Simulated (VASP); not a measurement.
# AlIr (Pm-3m) in VASP: a series of runs

Runs on AlIr. Level: PBEsol. Tasks: single point.

All numbers are computed with VASP 6.6.1; they aren't measurements. Logs are shortened: lines on timing, memory, paths and dates and some standing lists are left out, and cuts for length are marked.

## Step 1: The crystal as given

The structure is cubic, space group Pm-3m (No. 221). The conventional cell has a = 2.990 Å, b = 2.990 Å, c = 2.990 Å, α = 90.00°, β = 90.00°, γ = 90.00°. Al (site symmetry m-3m) has 8 Ir at 2.59 Å as nearest neighbours. Ir (site symmetry m-3m) has 8 Al at 2.59 Å as nearest neighbours.

The cell comes from a database or a generator and needn't be the stable form of this composition.

## Step 2: Single point, PBEsol

Input file INCAR:

```
SYSTEM = AlIr
PREC     = Accurate       ! precision mode
ENCUT    = 520            ! plane-wave cutoff, eV
EDIFF    = 1E-7           ! SCF threshold, eV
ISMEAR   = -1             ! smearing method
SIGMA    = 0.08           ! smearing width, eV
LREAL    = .FALSE.        ! projectors in reciprocal space
LASPH    = .TRUE.         ! aspherical terms in the spheres
NELM     = 100            ! most SCF steps
ALGO     = Normal         ! electronic algorithm
ISIF     = 2              ! what is computed and relaxed
LWAVE    = .FALSE.        ! write WAVECAR
LCHARG   = .TRUE.         ! write CHGCAR
GGA      = PS             ! functional
LELF     = .TRUE.         ! ELF
LVHAR    = .TRUE.       
NBANDS   = 13             ! bands
```

Input file KPOINTS:

```
Automatic mesh
0
G
  14 14 14
  0 0 0
```

Input file POSCAR:

```
AlIr
1.0
    2.9896131747      0.0000000000      0.0000000000
    0.0000000000      2.9896131747      0.0000000000
    0.0000000000      0.0000000000      2.9896131747
Al Ir
1 1
Direct
    0.0000000000      0.0000000000      0.0000000000
    0.5000000000      0.5000000000      0.5000000000
```

Potentials or basis: VASP PAW PBE potentials, release 64 (Al, Ir).

Run with:

```sh
> cat potpaw_PBE.64/Al/POTCAR potpaw_PBE.64/Ir/POTCAR > POTCAR
> mpirun -np 1 vasp_std > vasp.out
```

OUTCAR:

```text
SYSTEM = AlIr
   PREC = Accurate
   ENCUT = 520
   EDIFF = 1E-7
   ISMEAR = -1
   LREAL = .FALSE.
   LASPH = .TRUE.
   NELM = 100
   ISIF = 2
   GGA = PS

 ion  position               nearest neighbor table
   1  0.000  0.000  0.000-   2 2.59   2 2.59   2 2.59   2 2.59   2 2.59   2 2.59   2 2.59   2 2.59

   2  0.500  0.500  0.500-   1 2.59   1 2.59   1 2.59   1 2.59   1 2.59   1 2.59   1 2.59   1 2.59

  LATTYP: Found a simple cubic cell.
 ALAT       =     2.9896131747

  Lattice vectors:

 A1 = (   2.9896131747,   0.0000000000,   0.0000000000)
 A2 = (   0.0000000000,   2.9896131747,   0.0000000000)
 A3 = (   0.0000000000,   0.0000000000,   2.9896131747)

Analysis of symmetry for initial positions (statically):
=====================================================================
 Subroutine PRICEL returns:
 Original cell was already a primitive cell.

 Routine SETGRP: Setting up the symmetry group for a
 simple cubic supercell.

 Subroutine GETGRP returns: Found 48 space group operations
 (whereof 48 operations were pure point group operations)
 out of a pool of 48 trial point group operations.

The static configuration has the point symmetry O_h .

Analysis of symmetry for dynamics (positions and initial velocities):
=====================================================================
 Subroutine PRICEL returns:
 Original cell was already a primitive cell.

 Routine SETGRP: Setting up the symmetry group for a
 simple cubic supercell.

 Subroutine GETGRP returns: Found 48 space group operations
 (whereof 48 operations were pure point group operations)
 out of a pool of 48 trial point group operations.

The dynamic configuration has the point symmetry O_h .

 Subroutine INISYM returns: Found 48 space group operations
 (whereof 48 operations are pure point group operations),
 and found     1 'primitive' translations

----------------------------------------------------------------------------------------

                                     Primitive cell

  volume of cell :      26.7205

  direct lattice vectors                    reciprocal lattice vectors
     2.989613175  0.000000000  0.000000000     0.334491435  0.000000000  0.000000000
     0.000000000  2.989613175  0.000000000     0.000000000  0.334491435  0.000000000
     0.000000000  0.000000000  2.989613175     0.000000000  0.000000000  0.334491435

  length of vectors
     2.989613175  2.989613175  2.989613175     0.334491435  0.334491435  0.334491435

  position of ions in fractional coordinates (direct lattice)
     0.000000000  0.000000000  0.000000000
     0.500000000  0.500000000  0.500000000

  ion indices of the primitive-cell ions
   primitive index   ion index
                 1           1
                 2           2

----------------------------------------------------------------------------------------

 KPOINTS: Automatic mesh

Automatic generation of k-mesh.
 Grid dimensions read from file:
 generate k-points for:   14   14   14

 Generating k-lattice:

  Cartesian coordinates                     Fractional coordinates (reciprocal lattice)
     0.023892245  0.000000000  0.000000000     0.071428571  0.000000000  0.000000000
     0.000000000  0.023892245  0.000000000     0.000000000  0.071428571  0.000000000
     0.000000000  0.000000000  0.023892245     0.000000000  0.000000000  0.071428571

  Length of vectors
     0.023892245  0.023892245  0.023892245

  Shift w.r.t. Gamma in fractional coordinates (k-lattice)
     0.000000000  0.000000000  0.000000000

 Subroutine IBZKPT returns following result:
 ===========================================

 Found    120 irreducible k-points:

 Following reciprocal coordinates:
            Coordinates               Weight
  0.000000  0.000000  0.000000      1.000000
  0.071429  0.000000  0.000000      6.000000
  0.142857  0.000000  0.000000      6.000000
  0.214286  0.000000  0.000000      6.000000
  0.285714  0.000000  0.000000      6.000000
  0.357143  0.000000  0.000000      6.000000
[... 16 lines left out ...]
  0.285714  0.214286  0.000000     24.000000
  0.357143  0.214286  0.000000     24.000000
 [... further k-points ...]
   k-points           NKPTS =    120   k-points in BZ     NKDIM =    120   number of bands    NBANDS=     13
   number of dos      NEDOS =    301   number of ions     NIONS =      2
   total plane-waves  NPLWV =  13824
   dimension x,y,z NGX =    24 NGY =   24 NGZ =   24
   dimension x,y,z NGXF=    48 NGYF=   48 NGZF=   48
   ions per type =               1   1
   NGX,Y,Z   is equivalent  to a cutoff of  13.35, 13.35, 13.35 a.u.
   NGXF,Y,Z  is equivalent  to a cutoff of  26.69, 26.69, 26.69 a.u.
 SYSTEM =  AlIr
   PREC   = accura    normal or accurate (medium, high low for compatibility)
   ISTART =      0    job   : 0-new  1-cont  2-samecut
   ICHARG =      2    charge: 1-file 2-atom 10-const
   ISPIN  =      1    spin polarized calculation?
   LNONCOLLINEAR =      F non collinear calculations
   LSORBIT =      F    spin-orbit coupling
   LASPH  =      T    aspherical Exc in radial PAW
   ENCUT  =  520.0 eV  38.22 Ry    6.18 a.u.   5.56  5.56  5.56*2*pi/ulx,y,z
   NELM   =    100;   NELMIN=  2; NELMDL= -5     # of ELM steps
   EDIFF  = 0.1E-06   stopping-criterion for ELM
   LREAL  =      F    real-space projection
   EDIFFG = 0.1E-05   stopping-criterion for IOM
   NSW    =      0    number of steps for IOM
   IBRION =     -1    ionic relax: 0-MD 1-quasi-New 2-CG
   NFREE  =      0    steps in history (QN), initial steepest desc. (CG)
   ISIF   =      2    stress and relaxation
   ISYM   =      2    0-nonsym 1-usesym 2-fastsym
   POTIM  = 0.5000    time-step for ionic-motion
   TEBEG  =    0.0;   TEEND  =   0.0 temperature during run
   PSTRESS=    0.0 pullay stress
   NELECT =      12.0000    total number of electrons
   NUPDOWN=      -1.0000    fix difference up-down
   EMIN   =  10.00;   EMAX   =-10.00  energy-range for DOS
   EFERMI =   0.00;   METHOD = LEGACY
   ISMEAR =    -1;   SIGMA  =   0.08  broadening in eV -4-tet -1-fermi 0-gaus
   EFERMI_NEDOS =   21; number of points for ismear=-14 and -15
   IALGO  =     38    algorithm
   IMIX   =      4    mixing-type and parameters
     AMIX     =   0.40;   BMIX     =  1.00
     AMIX_MAG =   1.60;   BMIX_MAG =  1.00
  volume/ion in A,a.u.               =      13.36        90.16
  Fermi-wavevector in a.u.,A,eV,Ry     =   1.253681  2.369113 21.384482  1.571715
  Thomas-Fermi vector in A             =   2.387522
   LORBIT       =      0    0 simple, 1 ext, 2 COOP (PROOUT), +10 PAW based schemes
   GGA     = PS    functional components
   LHFCALC =     F    Hartree Fock is set to
   AEXX    =    0.0000 exact exchange contribution
   IVDW    =     0    specifies the selected vdW correction
   LEPSILON=     F    determine dielectric tensor
   LRPA    =     F    only Hartree local field effects (RPA)
 non-spin polarized calculation
  energy-cutoff  :      520.00
  volume of cell :       26.72
 maximum number of plane-waves:       739
 NGX is ok and might be reduce to    24
   NGX = 11   NGY = 11   NGZ = 11

 number of electron      12.0000000 magnetization

 Free energy of the ion-electron system (eV)
  ---------------------------------------------------
  ext. energy  EPLUGINS =         0.00000000
  ---------------------------------------------------
  free energy    TOTEN  =       -15.80346426 eV

  energy without entropy =      -15.79232638  energy(sigma->0) =      -15.79789532

 E-fermi :  10.8328     XC(G=0): -12.7542

 val. band max:       10.8278079197   @ k =   0.4286   0.4286   0.0000
 cond. band min:      10.8440997671   @ k =   0.5000   0.4286   0.1429
 fundamental gap:      0.0162918474
 Fermi energy:        10.8328057707

 k-point     1 :       0.0000    0.0000    0.0000
  band No.  band energies     occupation
      1      -1.5224      2.00000
      2       4.9233      2.00000
      3       4.9233      2.00000
      4       9.0251      2.00000
      5       9.0251      2.00000
      6       9.0251      2.00000
      7      15.0986      0.00000
      8      15.0986      0.00000
      9      15.0986      0.00000
     10      20.7211      0.00000
     11      20.7211      0.00000
     12      22.4205      0.00000
     13      29.2442      0.00000

 k-point     2 :       0.0714    0.0000    0.0000
  band No.  band energies     occupation
      1      -1.4188      2.00000
      2       4.9577      2.00000
      3       4.9658      2.00000
      4       8.8880      2.00000
      5       8.8880      2.00000
      6       9.0387      2.00000
      7      14.5800      0.00000
      8      15.3112      0.00000
      9      15.3112      0.00000
     10      20.4527      0.00000
     11      21.0320      0.00000
     12      22.8424      0.00000
     13      28.9276      0.00000

 k-point     3 :       0.1429    0.0000    0.0000
  band No.  band energies     occupation
      1      -1.1132      2.00000
      2       5.0562      2.00000
      3       5.0654      2.00000
      4       8.5406      2.00000
      5       8.5406      2.00000
      6       9.0770      2.00000
      7      13.4799      0.00000
      8      15.8844      0.00000
      9      15.8844      0.00000
     10      19.7712      0.00000
     11      21.4201      0.00000
     12      24.2033      0.00000
     13      27.9835      0.00000
[... 305 lines left out ...]
 k-point    23 :       0.2857    0.2143    0.0000
  band No.  band energies     occupation
      1       0.8453      2.00000
      2       5.0308      2.00000
      3       5.8700      2.00000
      4       6.9862      2.00000
      5       7.8254      2.00000
      6       8.3821      2.00000
      7      12.3273      0.00000
      8      14.4993      0.00000
      9      18.6434      0.00000
     10      19.1082      0.00000
     11      23.0986      0.00000
     12      24.5422      0.00000
     13      24.8120      0.00000

 k-point    24 :       0.3571    0.2143    0.0000
  band No.  band energies     occupation
      1       1.5625      2.00000
      2       4.5561      2.00000
      3       6.0396      2.00000
      4       7.0527      2.00000
      5       7.5171      2.00000
      6       8.4418      2.00000
      7      11.5950      0.00015
      8      15.1820      0.00000
      9      18.0849      0.00000
     10      20.0060      0.00000
     11      21.8991      0.00000
     12      23.5939      0.00000
     13      25.4538      0.00000

 [... further k-points ...]

------------------------ aborting loop because EDIFF is reached ----------------------------------------

  FORCE on cell =-STRESS in cart. coord.  units (eV):
  Direction    XX          YY          ZZ          XY          YZ          ZX
  --------------------------------------------------------------------------------------
  -------------------------------------------------------------------------------------
  Total        0.0640038      0.0640038      0.0640038     -0.0000000      0.0000000     -0.0000000
  in kB        3.8377049      3.8377049      3.8377049     -0.0000000      0.0000000     -0.0000000
  external PRESSURE =       3.8377049 kB  Pullay stress =       0.0000000 kB

 VOLUME and BASIS-vectors are now :
 -----------------------------------------------------------------------------
  energy-cutoff  :      520.00
  volume of cell :       26.72
      direct lattice vectors                 reciprocal lattice vectors
     2.989613175  0.000000000  0.000000000     0.334491435  0.000000000  0.000000000
     0.000000000  2.989613175  0.000000000     0.000000000  0.334491435  0.000000000
     0.000000000  0.000000000  2.989613175     0.000000000  0.000000000  0.334491435

 POSITION                                       TOTAL-FORCE (eV/Angst)
 -----------------------------------------------------------------------------------
      0.00000      0.00000      0.00000         0.000000      0.000000      0.000000
      1.49481      1.49481      1.49481         0.000000      0.000000      0.000000
 -----------------------------------------------------------------------------------
    total drift:                                0.000000     -0.000000     -0.000000

  FREE ENERGIE OF THE ION-ELECTRON SYSTEM (eV)
  ---------------------------------------------------
  free  energy   TOTEN  =       -15.8034642583 eV

  energy  without entropy=      -15.7923263786  energy(sigma->0) =      -15.79789532
```

Run time: 21 s. Hardware: 1 thread of Intel Xeon 6975P-C (Granite Rapids), shared host; peak memory 0.17 GiB.

Results:

| Property | Result |
| --- | --- |
| Free energy | -15.8035 eV |
| Pressure | 0.4 GPa |
| Band gap on the k mesh | none (metal or under the smearing width) |

Caveat: the PAW data sets were made with another functional, which shifts forces and pressure a little. Spin-orbit coupling is left out, which matters for the levels of Ir.

(Continued in part 2 of 2.)
